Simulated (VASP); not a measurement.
# Vibrations of ZnGeP2: a test of the settings, part 3 of 3

How far do the zone-centre frequencies of ZnGeP2 depend on the numerical settings? The starting structure is a cell with measured lattice constants from the literature and the atomic positions of a computed structure of the Materials Project.

VASP 6.6.1.

Results so far: reference B2 (3) 393.3 cm⁻¹; a 3×3×3 mesh B2 (3) 393.6 cm⁻¹.

### 4. Modes with a cutoff of 310 eV

Level of this step: LDA; plane waves and PAW (Ge_d, Zn, P) (VASP).

Against step 2 the input has ENCUT = 310.

The input, INCAR:

```
SYSTEM = ZnGeP2
PREC = Accurate
ENCUT = 310
EDIFF = 1E-08
NELM = 100
ISMEAR = 0
SIGMA = 0.03
LREAL = .FALSE.
ALGO = Normal
GGA = CA
NBANDS = 44
LORBIT = 11
LWAVE = .FALSE.
LCHARG = .FALSE.
KPAR = 8
IBRION = 6
NFREE = 2
POTIM = 0.015
NSW = 1
ISIF = 2
```

The input, POSCAR:

```
ZnGeP2
1.0
   -2.6877592822      2.6877592822      5.3122979170
    2.6877592822     -2.6877592822      5.3122979170
    2.6877592822      2.6877592822     -5.3122979170
Ge Zn P
2 2 4
Direct
    0.5000000000      0.5000000000      0.0000000000
    0.2500000000      0.7500000000      0.5000000000
    0.0000000000      0.0000000000      0.0000000000
    0.7500000000      0.2500000000      0.5000000000
    0.6242179803      0.1250000000      0.9992179803
    0.3750000000      0.3757820197      0.5007820197
    0.8750000000      0.8742179803      0.4992179803
    0.1257820197      0.6250000000      0.0007820197
```

The input, KPOINTS:

```
Automatic mesh
0
Gamma
6 6 6
0 0 0
```

The projector-augmented-wave data sets are Ge_d, Zn and P (LDA family, release 64).

Launch:

```console
$ mpirun -np 8 vasp_std
```

The log of the run:

```text
[banner, memory and clock lines left out]
running    8 mpi-ranks, on    1 nodes
[...]
[... a notice as in an earlier step ...]

 LDA part: xc-table for (Slater(with rela. corr.)+CA(PZ))
 , standard interpolation
 POSCAR, INCAR and KPOINTS ok, starting setup
[...]
entering main loop
       N       E                     dE             d eps       ncg     rms          rms(c)
DAV:   1     0.555164030254E+03    0.55516E+03   -0.25272E+04  3196   0.224E+03
DAV:   2     0.531677413247E+02   -0.50200E+03   -0.48568E+03  2648   0.623E+02
DAV:   3    -0.364725612781E+02   -0.89640E+02   -0.88356E+02  2904   0.168E+02
DAV:   4    -0.412749519878E+02   -0.48024E+01   -0.47861E+01  3240   0.448E+01
[...]
DAV:  15    -0.399537334485E+02    0.10426E-06   -0.74095E-07  3360   0.774E-03    0.652E-04
DAV:  16    -0.399537334505E+02   -0.20464E-08   -0.10912E-07  3112   0.321E-03    0.515E-04
DAV:  17    -0.399537334499E+02    0.57480E-09   -0.51278E-09  1628   0.634E-04
   1 F= -.39953733E+02 E0= -.39953733E+02  d E =-.117586E-15
[... from here on, the cycles between the ionic steps are left out ...]
   2 F= -.39952277E+02 E0= -.39952277E+02  d E =-.115000E-15
   3 F= -.39952277E+02 E0= -.39952277E+02  d E =-.115708E-15
   4 F= -.39952250E+02 E0= -.39952250E+02  d E =-.708254E-16
   5 F= -.39952250E+02 E0= -.39952250E+02  d E =-.700066E-16
   6 F= -.39952845E+02 E0= -.39952845E+02  d E =-.127919E-15
   7 F= -.39952845E+02 E0= -.39952845E+02  d E =-.128371E-15
   8 F= -.39952804E+02 E0= -.39952804E+02  d E =-.166705E-16
   9 F= -.39952804E+02 E0= -.39952804E+02  d E =-.166592E-16
  10 F= -.39952356E+02 E0= -.39952356E+02  d E =-.855381E-16
  11 F= -.39952356E+02 E0= -.39952356E+02  d E =-.851933E-16
  12 F= -.39952427E+02 E0= -.39952427E+02  d E =-.258558E-14
  13 F= -.39952264E+02 E0= -.39952264E+02  d E =-.918392E-18
  14 F= -.39952358E+02 E0= -.39952358E+02  d E =-.262054E-16
  15 F= -.39952358E+02 E0= -.39952358E+02  d E =-.263189E-16
 Finite differences progress:
  Degree of freedom:   7/  7
  Displacement:        2/  2
  Total:              14/ 14
```

Elapsed: 5.2 min, on 8 MPI ranks of Intel Xeon 6975P-C (Granite Rapids), shared host; peak memory 5 GiB; 41 min of CPU time.

From OUTCAR (step 4):

```text
  Total       -0.1696157     -0.1694960     -0.1703620      0.1208583      0.0189433      0.0002587
  in kB       -1.7703271     -1.7690774     -1.7781158      1.2614322      0.1977169      0.0027005
  external PRESSURE =      -1.7725068 kB  Pullay stress =       0.0000000 kB

 POSITION                                       TOTAL-FORCE (eV/Angst)
 -----------------------------------------------------------------------------------
      0.00000      0.00000      5.31230        -0.029793      0.031690     -0.043747
      2.68776      0.00000      2.65615        -0.031172     -0.033025     -0.044499
      0.00000      0.00000      0.00000         0.024653     -0.023108     -0.030809
      0.00000      2.68776      2.65615         0.025827      0.024359     -0.031479
      1.34388      4.02744     -1.34307         0.013536      0.005569      0.183374
      1.34808      1.34388      1.32807        -0.007478     -0.001121     -0.017977
      1.33968      1.34388      6.64037         0.003149      0.001054     -0.017970
      1.34388     -1.33968      3.98422         0.001279     -0.005417      0.003106
 -----------------------------------------------------------------------------------
    total drift:                                0.000021     -0.000034     -0.000054

  FREE ENERGIE OF THE ION-ELECTRON SYSTEM (eV)
  ---------------------------------------------------
  free  energy   TOTEN  =       -39.9523577647 eV

  energy  without entropy=      -39.9523577647  energy(sigma->0) =      -39.95235776

[... 1 part as in an earlier step ...]

[... 2 further parts left out ...]
[key lines of the parts left out:]
E-fermi :   4.7773
```

With a cutoff of 310 eV the modes are at the top B2 (3) 393.4, B1 (3) 386.1 cm⁻¹, at the bottom B2 (1) 121.0, E (1) 94.2 cm⁻¹, with 11 more of the listed ones between; the largest shift is -1.2 cm⁻¹, in E (1), from the reference.

### 5. Modes with an 8×8×8 mesh

Against step 2 the input has an 8×8×8 mesh.

Changes to INCAR since step 4:

```diff
@@ -2,3 +2,3 @@
 PREC = Accurate
-ENCUT = 310
+ENCUT = 450
 EDIFF = 1E-08
```

POSCAR is that of step 4.

The input, KPOINTS:

```
Automatic mesh
0
Gamma
8 8 8
0 0 0
```

Launch:

```console
$ mpirun -np 8 vasp_std
```

The log of the run:

```text
[... set-up lines as in an earlier step ...]
 entering main loop
       N       E                     dE             d eps       ncg     rms          rms(c)
DAV:   1     0.658819925441E+03    0.65882E+03   -0.30992E+04  6220   0.278E+03
DAV:   2     0.782045882026E+02   -0.58062E+03   -0.56253E+03  5192   0.772E+02
DAV:   3    -0.339831127975E+02   -0.11219E+03   -0.11024E+03  5676   0.198E+02
DAV:   4    -0.412208534182E+02   -0.72377E+01   -0.72057E+01  6404   0.564E+01
[...]
DAV:  15    -0.399574107541E+02    0.70722E-07   -0.99465E-07  6596   0.108E-02    0.747E-04
DAV:  16    -0.399574107400E+02    0.14143E-07   -0.13109E-07  6092   0.426E-03    0.351E-04
DAV:  17    -0.399574107418E+02   -0.18026E-08   -0.13533E-08  3352   0.774E-04
   1 F= -.39957411E+02 E0= -.39957411E+02  d E =-.112289E-10
[... from here on, the cycles between the ionic steps are left out ...]
   2 F= -.39955951E+02 E0= -.39955951E+02  d E =-.425450E-27
   3 F= -.39955951E+02 E0= -.39955951E+02  d E =-.427194E-27
   4 F= -.39955921E+02 E0= -.39955921E+02  d E =-.141248E-27
   5 F= -.39955921E+02 E0= -.39955921E+02  d E =-.141108E-27
   6 F= -.39956505E+02 E0= -.39956505E+02  d E =-.205667E-27
   7 F= -.39956505E+02 E0= -.39956505E+02  d E =-.206545E-27
   8 F= -.39956471E+02 E0= -.39956471E+02  d E =-.102752E-11
   9 F= -.39956471E+02 E0= -.39956471E+02  d E =-.102957E-11
  10 F= -.39956035E+02 E0= -.39956035E+02  d E =-.403409E-27
  11 F= -.39956035E+02 E0= -.39956035E+02  d E =-.403657E-27
  12 F= -.39956047E+02 E0= -.39956047E+02  d E =-.118886E-26
  13 F= -.39956000E+02 E0= -.39956000E+02  d E =-.158165E-12
  14 F= -.39956036E+02 E0= -.39956036E+02  d E =-.109813E-10
  15 F= -.39956036E+02 E0= -.39956036E+02  d E =-.109815E-10
 Finite differences progress:
  Degree of freedom:   7/  7
  Displacement:        2/  2
  Total:              14/ 14
```

Elapsed: 22 min, on 8 MPI ranks; peak memory 15 GiB.

From OUTCAR (step 5):

```text
  Total       -0.0009145     -0.0008050     -0.0025265      0.1210615      0.0189965      0.0002920
  in kB       -0.0095448     -0.0084022     -0.0263695      1.2635526      0.1982715      0.0030472
  external PRESSURE =      -0.0147722 kB  Pullay stress =       0.0000000 kB

 POSITION                                       TOTAL-FORCE (eV/Angst)
 -----------------------------------------------------------------------------------
      0.00000      0.00000      5.31230        -0.029826      0.031709     -0.043742
      2.68776      0.00000      2.65615        -0.031209     -0.033059     -0.044498
      0.00000      0.00000      0.00000         0.024777     -0.023237     -0.030877
      0.00000      2.68776      2.65615         0.025952      0.024485     -0.031544
      1.34388      4.02744     -1.34307         0.013378      0.001727      0.183263
      1.34808      1.34388      1.32807        -0.003606     -0.001113     -0.017857
      1.33968      1.34388      6.64037        -0.000732      0.001033     -0.017845
      1.34388     -1.33968      3.98422         0.001266     -0.001545      0.003100
 -----------------------------------------------------------------------------------
    total drift:                                0.000051      0.000011     -0.000122

  FREE ENERGIE OF THE ION-ELECTRON SYSTEM (eV)
  ---------------------------------------------------
  free  energy   TOTEN  =       -39.9560361430 eV

  energy  without entropy=      -39.9560361430  energy(sigma->0) =      -39.95603614

[... 1 part as in an earlier step ...]

[... 2 further parts left out ...]
[key lines of the parts left out:]
E-fermi :   4.7299
```

With an 8×8×8 mesh the modes are at the top B2 (3) 393.3, B1 (3) 386.1 cm⁻¹, at the bottom B2 (1) 121.4, E (1) 95.5 cm⁻¹, with 11 more of the listed ones between; the largest shift is -0.1 cm⁻¹, in B2 (2), from the reference.

### 6. All runs side by side

```
               run  B2 (3)  B1 (3)  E (6)  E (5)  E (2)  B1 (1)  B2 (1)  E (1)  core minutes
         reference   393.3   386.1  376.9  367.1  139.7   124.3   121.4   95.4         127.0
      a 3×3×3 mesh   393.6   385.4  376.4  367.6  140.5   125.2   122.2   94.7          9.33
a cutoff of 310 eV   393.4   386.1  377.0  366.9  139.3   123.7   121.0   94.2          41.6
     an 8×8×8 mesh   393.3   386.1  376.9  367.1  139.7   124.3   121.4   95.5         175.0
```

Modes are in cm⁻¹, degenerate ones as one, matched between runs by symmetry and order. A number in brackets counts the listed modes of one symmetry from the lowest. The symmetry labels come from an automatic analysis and can be wrong where levels nearly coincide. Between the highest four and the lowest four, 7 more are left out. Core minutes are wall time times ranks of the run shown, on a shared host.

### 7. Results

```
B2 (3), reference          : 393.3 cm⁻¹
E (1), reference           : 95.4 cm⁻¹
B2 (3), a 3×3×3 mesh       : 393.6 cm⁻¹
E (1), a 3×3×3 mesh        : 94.7 cm⁻¹
B2 (3), a cutoff of 310 eV : 393.4 cm⁻¹
E (1), a cutoff of 310 eV  : 94.2 cm⁻¹
B2 (3), an 8×8×8 mesh      : 393.3 cm⁻¹
E (1), an 8×8×8 mesh       : 95.5 cm⁻¹
```

What this shows: The largest change comes with a 3×3×3 mesh: -2.3 cm⁻¹ in A2 (2). On finer settings the modes change by up to -0.1 cm⁻¹ in B2 (2) with an 8×8×8 mesh. Other changes move the modes by more: -2.3 cm⁻¹ in A2 (2) with a 3×3×3 mesh and -1.2 cm⁻¹ in E (1) with a cutoff of 310 eV. The frequencies are harmonic, and the splitting of polar modes by their long-range field is left out. Further runs on this material are not shown.

[Lines on the potential files, build, host, timing and source positions are cut from VASP's logs without a mark.]

[Logs are printed without paths, hosts, clocks, repeated set-up lines and the standing remarks that a program may print on its own settings, such as how far it seeks lower states.]

[Hosts, paths, dates, database ids (printed as entryN), source tags and the programs' standing remarks are cut or masked in the printed files.]
